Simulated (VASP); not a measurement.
# A slab model of a single sheet of Bi2Te3, part 3 of 3

How does a single sheet of Bi2Te3 behave as a surface?

VASP 6.6.1; r2SCAN; plane waves and PAW (Te, Bi).

So far, highest filled level below the vacuum, lower face (eV): step 4 (putting the energies together) 5.63.

**5. Slab, other settings: LREAL = "Auto" and ADDGRID = true**

This step: r2SCAN; plane waves and PAW (Te, Bi) (VASP 6.6.1).

The run is repeated with some settings moved, to see what they change.

INCAR reads:

```
SYSTEM = Bi2Te3
PREC = Normal
ENCUT = 300
EDIFF = 1E-06
NELM = 120
ISMEAR = 0
SIGMA = 0.05
LREAL = Auto
ALGO = Normal
METAGGA = R2SCAN
LASPH = .TRUE.
NBANDS = 20
LORBIT = 11
LWAVE = .FALSE.
LCHARG = .FALSE.
KPAR = 2
IDIPOL = 3
LDIPOL = .TRUE.
DIPOL = 0.5 0.5 0.5
LVHAR = .TRUE.
LVACPOTAV = .TRUE.
ADDGRID = .TRUE.
```

POSCAR reads:

```
Bi2Te3
1.0
    4.3860000000      0.0000000000      0.0000000000
   -2.1930000000      3.7983874210      0.0000000000
    0.0000000000      0.0000000000     22.5530903334
Te Bi
3 2
Direct
    0.3333333330      0.6666666670      0.6670912348
    0.6666666670      0.3333333330      0.5000000000
    0.0000000000      0.0000000000      0.3329087652
    0.0000000000      0.0000000000      0.5909386099
    0.3333333330      0.6666666670      0.4090613901
```

KPOINTS reads:

```
Automatic mesh
0
Gamma
6 6 1
0 0 0
```

Potentials, in the order of the species: Te and Bi (PBE family, release 64).

Launch:

```sh
$ mpirun -np 2 vasp_std
```

What it wrote:

```text
[banner, memory and clock lines left out]
running    2 mpi-ranks, on    1 nodes
 distrk:  each k-point on    1 cores,    2 groups
 distr:  one band on    1 cores,    1 groups

 POSCAR found type information on POSCAR TeBi
 POSCAR found :  2 types and       5 ions
|                                                                             |
|               ----> ADVICE to this user running VASP <----                  |
|                                                                             |
|     You have a (more or less) 'small supercell' and for smaller cells       |
|     it is recommended to use the reciprocal-space projection scheme!        |
|     The real-space optimization is not efficient for small cells and it     |
|     is also less accurate ...                                               |
|     Therefore, set LREAL=.FALSE. in the INCAR file.                         |
|                                                                             |

 [... a notice as in an earlier step ...]

 LDA part: xc-table for (None), standard interpolation
 POSCAR, INCAR and KPOINTS ok, starting setup
 FFT: planning ... GRIDC
 FFT: planning ... GRID_SOFT
 FFT: planning ... GRID
 WAVECAR not read
 entering main loop
       N       E                     dE             d eps       ncg     rms          rms(c)
DAV:   1    -0.326420049574E+02   -0.32642E+02   -0.68162E+03   280   0.665E+02
DAV:   2    -0.182853812135E+03   -0.15021E+03   -0.14773E+03   440   0.141E+02
DAV:   3    -0.197840748477E+03   -0.14987E+02   -0.14884E+02   324   0.521E+01
DAV:   4    -0.198505622480E+03   -0.66487E+00   -0.66361E+00   444   0.121E+01
DAV:   5    -0.198513248253E+03   -0.76258E-02   -0.76237E-02   392   0.152E+00    0.686E+00
DAV:   6    -0.194424507571E+03    0.40887E+01   -0.16252E+00   312   0.629E+00    0.572E+00
DAV:   7    -0.194497768788E+03   -0.73261E-01   -0.41698E-01   336   0.333E+00    0.215E+00
DAV:   8    -0.194522007010E+03   -0.24238E-01   -0.86195E-02   304   0.138E+00    0.872E-01
DAV:   9    -0.194520590156E+03    0.14169E-02   -0.57528E-03   348   0.598E-01    0.441E-01
DAV:  10    -0.194521052885E+03   -0.46273E-03   -0.51715E-03   316   0.325E-01    0.158E-01
DAV:  11    -0.194521066017E+03   -0.13133E-04   -0.69065E-04   316   0.141E-01    0.120E-01
DAV:  12    -0.194521120469E+03   -0.54452E-04   -0.86148E-05   412   0.495E-02    0.529E-02
DAV:  13    -0.194521183738E+03   -0.63269E-04   -0.31168E-05   328   0.331E-02    0.108E-02
DAV:  14    -0.194521204638E+03   -0.20900E-04   -0.33600E-06   312   0.113E-02    0.991E-03
DAV:  15    -0.194521260409E+03   -0.55771E-04   -0.12398E-05   336   0.187E-02    0.743E-03
DAV:  16    -0.194521269096E+03   -0.86866E-05   -0.56922E-07   252   0.589E-03    0.417E-03
DAV:  17    -0.194521302940E+03   -0.33845E-04   -0.50317E-06   304   0.108E-02    0.210E-03
DAV:  18    -0.194521311447E+03   -0.85067E-05   -0.75634E-07   264   0.575E-03    0.116E-03
DAV:  19    -0.194521323829E+03   -0.12382E-04   -0.77706E-07   248   0.468E-03    0.101E-03
DAV:  20    -0.194521325484E+03   -0.16546E-05   -0.64091E-08   176   0.201E-03    0.671E-04
DAV:  21    -0.194521328739E+03   -0.32555E-05   -0.39912E-07   228   0.456E-03    0.402E-04
DAV:  22    -0.194521328813E+03   -0.73973E-07   -0.69721E-08   184   0.230E-03
 [... a notice as in an earlier step ...]

   1 F= -.19452133E+03 E0= -.19452133E+03  d E =-.855454E-11
```

Wall time 42 s (2 MPI ranks of Intel Xeon Platinum 8488C (Sapphire Rapids), shared host); peak memory 0.51 GiB.

OUTCAR, selected parts (step 5):

```text
 Found      7 irreducible k-points:

   NELECT =      28.0000    total number of electrons

 dipolmoment           0.000000      0.000000      0.000000 electrons x Angstroem

 E-fermi :  -0.6787

 k-point     1 :       0.0000    0.0000    0.0000
  band No.  band energies     occupation
    ...
     10      -1.8236      2.00000
     11      -1.6515      2.00000
     12      -1.2988      2.00000
     13      -1.2333      2.00000
     14      -1.2333      2.00000
     15       0.4151      0.00000
     16       0.8534      0.00000
     17       0.8534      0.00000
     18       1.7917      0.00000
     19       1.8442      0.00000
    ...

 k-point     2 :       0.1667   -0.0000    0.0000
  band No.  band energies     occupation
    ...
     10      -2.1686      2.00000
     11      -2.1528      2.00000
     12      -1.2291      2.00000
     13      -1.1809      2.00000
     14      -0.9030      2.00000
     15       0.8142      0.00000
     16       1.2176      0.00000
     17       1.3649      0.00000
     18       2.1333      0.00000
     19       2.2652      0.00000
    ...

  Total        0.4349625      0.4349625      0.2483963      0.0000000      0.0000000     -0.0000000
  in kB        1.8547631      1.8547631      1.0592094      0.0000000      0.0000000     -0.0000000
  external PRESSURE =       1.5895785 kB  Pullay stress =       0.0000000 kB

 POSITION                                       TOTAL-FORCE (eV/Angst)
 -----------------------------------------------------------------------------------
     -0.00000      2.53226     15.04497        -0.000000     -0.000000      0.028424
      2.19300      1.26613     11.27655         0.000000      0.000000      0.000000
      0.00000      0.00000      7.50812         0.000000      0.000000     -0.028424
      0.00000      0.00000     13.32749        -0.000000     -0.000000      0.009064
     -0.00000      2.53226      9.22560        -0.000000      0.000000     -0.009064
 -----------------------------------------------------------------------------------
    total drift:                               -0.000003     -0.000003     -0.000072

  FREE ENERGIE OF THE ION-ELECTRON SYSTEM (eV)
  ---------------------------------------------------
  free  energy   TOTEN  =      -194.5213288133 eV

  energy  without entropy=     -194.5213288133  energy(sigma->0) =     -194.52132881

 total charge
# of ion       s       p       d       tot
------------------------------------------
    1        1.396   1.977   0.019   3.391
    2        1.381   2.035   0.021   3.437
    3        1.396   1.977   0.019   3.391
    4        1.765   1.548   0.132   3.445
    5        1.765   1.548   0.132   3.445
--------------------------------------------------
tot          7.702   9.084   0.323  17.109

[... 10 parts as in an earlier step ...]

[... 5 further parts left out ...]
```

This step gave:

| Property | Result |
| --- | --- |
| Fermi energy | -0.6787 eV |
| dipole moment | 0, 0, 0 e·Å |

Settings moved on purpose: LREAL = Auto and ADDGRID = .TRUE..

Against the run that it repeats, NBANDS also differs.

Side by side:

```tsv
quantity	this run	the run it repeats	difference
energy at zero smearing (eV)	-194.52	-194.52	6.7e-6
free energy (TOTEN) (eV)	-194.52	-194.52	6.7e-6
Fermi energy (eV)	-0.6787	-0.6674	-0.0113
```

The energy stays within 0.1 meV an atom.

**6. What came out**

| Item | Value |
| --- | --- |
| ionisation potential of the slab | 5.63 eV |

What this shows: The ionisation potential is 5.63 eV at both faces. The atom that ends on top (Te) moved inwards by 0.01 Å, counted from the mean of all atoms. Semilocal band edges put the ionisation potential too low and the gap too small. Spin-orbit coupling is left out, which matters for the heavy elements here. The cell in the plane was kept as given and was not relaxed here. The slab has a gap, so the level below the vacuum is counted from the highest filled level.

[Lines on the potential files, build, host, timing and source positions are cut from VASP's logs without a mark.]

[Logs are printed without paths, hosts, clocks, repeated set-up lines and the standing remarks that a program may print on its own settings, such as how far it seeks lower states.]

[Hosts, paths, dates, database ids (printed as entryN), source tags and the programs' standing remarks are cut or masked in the printed files.]

[In band tables of VASP the shares of atoms and orbitals are scaled to a sum of 1 inside the atoms' spheres.]

[Runs that stopped without an error message from VASP are left out.]
